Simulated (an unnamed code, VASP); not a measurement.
# TiClO in two plane-wave programs, part 3 of 3

Wanted: the spread between two codes on one cell, functional and k mesh.

VASP 6.6.1 and the unnamed code.

So far, pressure (GPa): step 4 (side by side) -6.48.

In doubt: warnings of the run leave room for a lower electronic state (step 7), so energies may not be the lowest and differences between runs may mislead.

## (7) the unnamed code: band structure, r2SCAN

Level of this step: the unnamed code beside VASP: Kohn-Sham DFT, plane waves, r2SCAN (unnamed code).

The same cell, functional, mesh and smearing now go to the unnamed code, which takes its cutoff from its data sets.

The input, input.yaml:

```yaml
crystal:
  lattice:
    - [3.361, 0.0, 0.0]
    - [0.0, 3.786, 0.0]
    - [0.0, 0.0, 8.045]
  atoms:
    - { symbol: Ti, position: [0.5, 0.0, 0.1182187641], spin: 1.0 }
    - { symbol: Ti, position: [0.0, 0.5, 0.8817812359], spin: -1.0 }
    - { symbol: Cl, position: [0.0, 0.0, 0.3321543223] }
    - { symbol: Cl, position: [0.5, 0.5, 0.6678456777] }
    - { symbol: O, position: [0.5, 0.5, 0.0514267885] }
    - { symbol: O, position: [0.0, 0.0, 0.9485732115] }
hamiltonian:
  xc: r2scan
  pseudopotentials: { kind: paw }
magnetization:
  spin_polarized: true
kpoints:
  mp_grid: { grid: [6, 6, 4] }
  band_path:
    path:
      - [0.0, 0.0, 0.0]
      - [0.21429, 0.0, 0.0]
      - [0.42857, 0.0, 0.0]
      - [0.5, 0.07143, 0.0]
      - [0.5, 0.35714, 0.0]
      - [0.5, 0.5, 0.0]
      - [0.28571, 0.5, 0.0]
      - [0.07143, 0.5, 0.0]
      - [0.0, 0.35714, 0.0]
      - [0.0, 0.14286, 0.0]
      - [0.0, 0.0, 0.0]
      - [0.0, 0.0, 0.28571]
      - [0.0, 0.0, 0.5]
      - [0.14286, 0.0, 0.5]
      - [0.35714, 0.0, 0.5]
      - [0.5, 0.07143, 0.5]
      - [0.5, 0.28571, 0.5]
      - [0.5, 0.5, 0.5]
      - [0.35714, 0.5, 0.5]
      - [0.07143, 0.5, 0.5]
      - [0.0, 0.42857, 0.5]
      - [0.0, 0.21429, 0.5]
      - [0.0, 0.5, 0.0]
      - [0.0, 0.5, 0.21429]
      - [0.0, 0.5, 0.42857]
      - [0.5, 0.0, 0.42857]
      - [0.5, 0.0, 0.14286]
      - [0.5, 0.5, 0.0]
      - [0.5, 0.5, 0.21429]
      - [0.5, 0.5, 0.5]
    npoints: 1
scf:
  occupations: { method: gaussian, width: 0.03 }
  n_extra_bands: 12
output:
  forces: true
  stress: true
  eigenvalues: true
```

The run is started by

```
$ dft run input.yaml --threads 4 --pin off --max-ram 9216MiB --backend cpu --events-out ev --progress --plain --runs-dir out
```

Numbers of over 12 decimals in the logs are rounded to 6 here.

The log of the run:

```text
[...]
Crystal: 6 atoms, lattice volume = 102.371 Å³
Basis set: ecut = 500 eV, 2589 PW (Γ), exchange–correlation on 100×120×240 points (64 copies of the dense FFT grid, shifted against one another)
Bands: 37, of which v1, the nominal top of the filled ones, is band 25 counted from 1 (24 counted from 0)
Symmetry: 4 space group operations
[...]
k-point 0 ↑: bands = [... 21 lower, 3.8025, 3.8887, 4.1553, 6.9596, 7.8868, 9.0641, 9.3835, 9.5860, ... 8 higher]
  k-point 1 ↑: bands = [... 21 lower, 3.6213, 3.8865, 4.1043, 6.9702, 7.8870, 9.0640, 9.3895, 9.5690, ... 8 higher]
  k-point 2 ↑: bands = [... 21 lower, 3.7137, 3.8841, 4.0344, 6.9804, 7.8871, 9.0638, 9.3967, 9.5528, ... 8 higher]
  k-point 47 ↓: bands = [... 21 lower, 2.8963, 3.4290, 3.4680, 7.7080, 8.3520, 8.8324, 9.0401, 9.6261, ... 8 higher]
[key lines of the parts left out:]
SCF converged after 25 iterations
Magnetization: -0.0000 μB (25.0000 up, 25.0000 down)
Free energy (F): -8323.429028 eV
Fermi energy:    7.806253 eV
P = ⅓ Tr σ = 1.2826 GPa (12.826 kbar)
```

Wall time 36 s (4 threads of Intel Xeon Platinum 8488C (Sapphire Rapids), shared host); peak memory 0.97 GiB.

Between step 4 and this run (r2SCAN and cutoff 500 eV) the value for the pressure moves from -6.48 GPa to 1.28 GPa.

## (8) Comparison

What differs besides the data sets and the points named for the pairs above, as far as they apply: VASP keeps PBE cores, the unnamed code makes them for the functional; the cutoff is 500 eV in the unnamed code and 460 eV in VASP. Total energies have different zeros and are not compared.

The two programs side by side:

| quantity | unnamed code | VASP | difference |
| --- | --- | --- | --- |
| pressure (GPa) | 1.28 | 0.02 | +1.27 |
| moment on Ti1 (μB) | 0.68 | 0.85 | -0.17 |
| moment on Ti2 (μB) | -0.68 | -0.85 | +0.17 |

Forces (eV/Å; atoms numbered as in POSCAR):

```
atom       unnamed x, y, z          VASP x, y, z
 Ti1  0.000, 0.000, -0.057  0.000, 0.000, -0.240
 Ti2   0.000, 0.000, 0.057   0.000, 0.000, 0.240
 Cl3  0.000, 0.000, -0.066   0.000, 0.000, 0.081
 Cl4   0.000, 0.000, 0.066  0.000, 0.000, -0.081
  O5   0.000, 0.000, 0.189   0.000, 0.000, 0.152
  O6  0.000, 0.000, -0.189  0.000, 0.000, -0.152
```

The forces differ by 79 meV/Å r.m.s., which is 80.5 % of the r.m.s. force of 0.10 eV/Å (both taken over all components). The unnamed code's pressure holds a Pulay correction of 0.06 GPa; VASP's holds none.

## (9) Further runs

The difference is large enough to ask for its cause, so further runs change the set-up of one program at a time, as the table lists.

```
                               run  r.m.s. force difference (meV/Å)
                          as above                               79
cores kept as stored, as VASP does                               80
```

The further unnamed-code run took 37 s on 4 threads of Intel Xeon Platinum 8488C (Sapphire Rapids), shared host.

## (10) VASP: band structure, r2SCAN, DFT+U

Levels along a path test the potential and the projectors away from the mesh points.

The input, INCAR:

```
SYSTEM = TiClO
PREC = Accurate
ENCUT = 460
EDIFF = 1E-06
NELM = 100
ISMEAR = 0
SIGMA = 0.03
LREAL = .FALSE.
ALGO = Normal
METAGGA = R2SCAN
LASPH = .TRUE.
NBANDS = 44
ISPIN = 2
MAGMOM = 1 -1 0 0 0 0
LDAU = .TRUE.
LDAUTYPE = 2
LDAUL = 2 -1 -1
LDAUU = 2 0 0
LDAUJ = 0 0 0
LDAUPRINT = 1
LMAXMIX = 4
LORBIT = 11
LWAVE = .FALSE.
LCHARG = .FALSE.
KPAR = 8
```

The input, POSCAR:

```
TiClO
1.0
    3.3610000000      0.0000000000      0.0000000000
    0.0000000000      3.7860000000      0.0000000000
    0.0000000000      0.0000000000      8.0450000000
Ti Cl O
2 2 2
Direct
    0.5000000000      0.0000000000      0.1182187641
    0.0000000000      0.5000000000      0.8817812359
    0.0000000000      0.0000000000      0.3321543223
    0.5000000000      0.5000000000      0.6678456777
    0.5000000000      0.5000000000      0.0514267885
    0.0000000000      0.0000000000      0.9485732115
```

The input, KPOINTS:

```
Automatic mesh
0
Gamma
6 6 4
0 0 0
```

The input, KPOINTS_OPT:

```
Line mode
8
Line-mode
Reciprocal
  0.00000000   0.00000000   0.00000000 GAMMA
  0.50000000   0.00000000   0.00000000 X

  0.50000000   0.00000000   0.00000000 X
  0.50000000   0.50000000   0.00000000 S

  0.50000000   0.50000000   0.00000000 S
  0.00000000   0.50000000   0.00000000 Y

  0.00000000   0.50000000   0.00000000 Y
  0.00000000   0.00000000   0.00000000 GAMMA

  0.00000000   0.00000000   0.00000000 GAMMA
  0.00000000   0.00000000   0.50000000 Z

  0.00000000   0.00000000   0.50000000 Z
  0.50000000   0.00000000   0.50000000 U

  0.50000000   0.00000000   0.50000000 U
  0.50000000   0.50000000   0.50000000 R

  0.50000000   0.50000000   0.50000000 R
  0.00000000   0.50000000   0.50000000 T

  0.00000000   0.50000000   0.50000000 T
  0.00000000   0.00000000   0.50000000 Z

  0.00000000   0.50000000   0.00000000 Y
  0.00000000   0.50000000   0.50000000 T

  0.50000000   0.00000000   0.50000000 U
  0.50000000   0.00000000   0.00000000 X

  0.50000000   0.50000000   0.00000000 S
  0.50000000   0.50000000   0.50000000 R
```

The projector-augmented-wave data sets are Ti_sv, Cl and O (PBE family, release 64).

The run is started by

```
$ mpirun -np 8 vasp_std
```

The log of the run:

```text
[banner, memory and clock lines left out]
running    8 mpi-ranks, on    1 nodes
[...]
[... a notice as in an earlier step ...]

 [... a notice as in an earlier step ...]

 LDA part: xc-table for (None), standard interpolation
 POSCAR, INCAR and KPOINTS ok, starting setup
[...]
entering main loop
       N       E                     dE             d eps       ncg     rms          rms(c)
DAV:   1     0.567461700017E+03    0.56746E+03   -0.21762E+04  8448   0.113E+03
DAV:   2    -0.250432207053E+01   -0.56997E+03   -0.53083E+03  8676   0.367E+02
DAV:   3    -0.789628299245E+02   -0.76459E+02   -0.74795E+02 11396   0.135E+02
DAV:   4    -0.854280882153E+02   -0.64653E+01   -0.63809E+01 13692   0.334E+01
[...]
DAV:  16    -0.636825608655E+02    0.12908E-07   -0.16001E-05 11108   0.223E-02    0.100E-02
DAV:  17    -0.636825639190E+02   -0.30535E-05   -0.16419E-06  7180   0.714E-03    0.395E-03
DAV:  18    -0.636825642649E+02   -0.34587E-06   -0.87065E-07  4828   0.547E-03
   1 F= -.63682564E+02 E0= -.63682564E+02  d E =-.109297E-13  mag=    -0.0000
 Start KPOINTS_OPT (optional k-point list driver)
k-point batch [1-48\96]
       N       E                     dE             ncg
DAV:   1    -0.344065120185E+04   -0.47149E+05     8460
DAV:   2    -0.298773242851E+05   -0.26437E+05     8776
DAV:   3    -0.333788991266E+05   -0.35016E+04    11156
DAV:   4    -0.336901718489E+05   -0.31127E+03    13272
[...]
DAV:   8    -0.337045356652E+05   -0.76383E-04    11020
DAV:   9    -0.337045356678E+05   -0.26464E-05     7184
DAV:  10    -0.337045356681E+05   -0.28137E-06     6460
k-point batch [49-96\96]
       N       E                     dE             ncg
DAV:   1    -0.357166273702E+04   -0.71306E+05     8448
DAV:   2    -0.300143440155E+05   -0.26443E+05     8736
DAV:   3    -0.335122462344E+05   -0.34979E+04    11272
DAV:   4    -0.338277471024E+05   -0.31550E+03    13056
[...]
DAV:   8    -0.338430135187E+05   -0.70326E-04    10956
DAV:   9    -0.338430135206E+05   -0.19483E-05     7004
DAV:  10    -0.338430135208E+05   -0.21320E-06     6216
```

Parts of OUTCAR (step 10):

```text
  Total        3.8187194      2.4588971      1.5996062      0.0000000      0.0000000      0.0000000
  in kB       59.7658585     38.4836073     25.0350518      0.0000000      0.0000000      0.0000000
  external PRESSURE =      41.0948392 kB  Pullay stress =       0.0000000 kB

 POSITION                                       TOTAL-FORCE (eV/Angst)
 -----------------------------------------------------------------------------------
      1.68050      0.00000      0.95107         0.000000      0.000000      0.124953
      0.00000      1.89300      7.09393         0.000000      0.000000     -0.124953
      0.00000      0.00000      2.67218         0.000000      0.000000      0.188478
      1.68050      1.89300      5.37282         0.000000      0.000000     -0.188478
      1.68050      1.89300      0.41373         0.000000      0.000000      0.177843
      0.00000      0.00000      7.63127         0.000000      0.000000     -0.177843
 -----------------------------------------------------------------------------------
    total drift:                                0.000000      0.000000      0.000000

  FREE ENERGIE OF THE ION-ELECTRON SYSTEM (eV)
  ---------------------------------------------------
  free  energy   TOTEN  =       -63.6825642649 eV

  energy  without entropy=      -63.6825642649  energy(sigma->0) =      -63.68256426

 magnetization (x)
# of ion       s       p       d       tot
------------------------------------------
    1        0.010   0.007   0.887   0.903
    2       -0.010  -0.007  -0.887  -0.903
    3        0.000   0.001   0.000   0.002
    4       -0.000  -0.001   0.000  -0.002
    5       -0.002  -0.036   0.000  -0.037
    6        0.002   0.036   0.000   0.037
--------------------------------------------------
tot          0.000   0.000   0.000   0.000

[... 2 parts as in an earlier step ...]

[... 1 further part left out ...]
[key lines of the parts left out:]
E-fermi :   4.3023
```

The run ends at a pressure of 4.11 GPa, with forces up to 0.19 eV/Å.

## (11) the unnamed code: band structure, r2SCAN, DFT+U

The same cell, functional, mesh and smearing now go to the unnamed code, which takes its cutoff from its data sets.

input.yaml, as its differences from that of step 7:

```diff
@@ -15,2 +15,3 @@
   pseudopotentials: { kind: paw }
+  hubbard: { sites: [{ species: Ti, l: d, u_eff: 2.0 }] }
 magnetization:
```

The run is started by

```
$ dft run input.yaml --threads 4 --pin off --max-ram 9216MiB --backend cpu --events-out ev --progress --plain --runs-dir out
```

The log of the run:

```text
Ti: projections on atomic orbitals take those of the free atom [Ne] 3s2 3p6 3d2 4s2, of charge +0.00 (hamiltonian.pseudopotentials.projection_atoms); the dataset's partial waves leave at most 4.1e-7 of an orbital's norm unspanned inside its sphere
[...]
k-point 1 ↑: bands = [... 21 lower, 3.7223, 4.0039, 4.1979, 5.9583, 8.4026, 9.5897, 9.9074, 9.9654, ... 8 higher]
  k-point 2 ↑: bands = [... 21 lower, 3.8155, 4.0045, 4.1275, 5.9704, 8.4027, 9.5896, 9.9194, 9.9527, ... 8 higher]
  k-point 47 ↓: bands = [... 21 lower, 3.0140, 3.5295, 3.5684, 6.5012, 8.8012, 9.3225, 9.4287, 10.0621, ... 8 higher]
Occupation matrices written to <dir>
[key lines of the parts left out:]
SCF converged after 23 iterations
Magnetization: 0.0000 μB (25.0000 up, 25.0000 down)
Free energy (F): -8321.117239 eV
Fermi energy:    7.474622 eV
P = ⅓ Tr σ = 3.2765 GPa (32.765 kbar)
```

Run time: 63 s. Hardware: 4 threads; peak memory 1.7 GiB.

For the pressure, step 8 gave 1.28 GPa; this run, with r2SCAN, DFT+U, gives 3.28 GPa (+155 %).

## (12) Comparison

What differs besides the data sets and the points named for the pairs above, as far as they apply: U acts on the PAW sphere in VASP and on atomic orbitals in the unnamed code, so only states and trends compare. Total energies have different zeros and are not compared.

Both answers:

| quantity | unnamed code | VASP | difference |
| --- | --- | --- | --- |
| pressure (GPa) | 3.28 | 4.11 | -0.83 |
| moment on Ti1 (μB) | 0.70 | 0.90 | -0.20 |
| moment on Ti2 (μB) | -0.70 | -0.90 | +0.20 |

Forces (eV/Å; atoms numbered as in POSCAR):

```
atom       unnamed x, y, z          VASP x, y, z
 Ti1   0.000, 0.000, 0.017   0.000, 0.000, 0.125
 Ti2  0.000, 0.000, -0.017  0.000, 0.000, -0.125
 Cl3   0.000, 0.000, 0.134   0.000, 0.000, 0.188
 Cl4  0.000, 0.000, -0.134  0.000, 0.000, -0.188
  O5   0.000, 0.000, 0.165   0.000, 0.000, 0.178
  O6  0.000, 0.000, -0.165  0.000, 0.000, -0.178
```

The forces differ by 40 meV/Å r.m.s., which is 42.2 % of the r.m.s. force of 0.10 eV/Å (both taken over all components). The unnamed code's pressure holds a Pulay correction of 0.06 GPa; VASP's holds none.

## (13) What came out

* r.m.s. force difference (band structure, LDA): 15 % of the r.m.s. force
* r.m.s. force difference (band structure, r2SCAN): 79 meV/Å
* difference in pressure (band structure, r2SCAN): 1.3 GPa
* difference in moment on Ti1 (band structure, r2SCAN, DFT+U): -0.20 μB

What this shows: The r.m.s. force difference is 79 meV/Å (band structure, r2SCAN), beyond the 12 meV/Å picked in this series as the mark of a large difference. For band structure, LDA: no further run halves the r.m.s. force difference; only the unnamed code's side was varied. Also far apart in the band structure, r2SCAN pair: the difference in pressure, 1.3 GPa. For band structure, r2SCAN: no further run halves the r.m.s. force difference; only the unnamed code's side was varied. 4 further runs on this material are not shown. How closely two codes agree says nothing of how well the functional describes the real material.

[Lines on the potential files, build, host, timing and source positions are cut from VASP's logs without a mark.]

[Logs are printed without paths, hosts, clocks, repeated set-up lines and the standing remarks that a program may print on its own settings, such as how far it seeks lower states.]

[Hosts, paths, dates, database ids (printed as entryN), source tags and the programs' standing remarks are cut or masked in the printed files.]
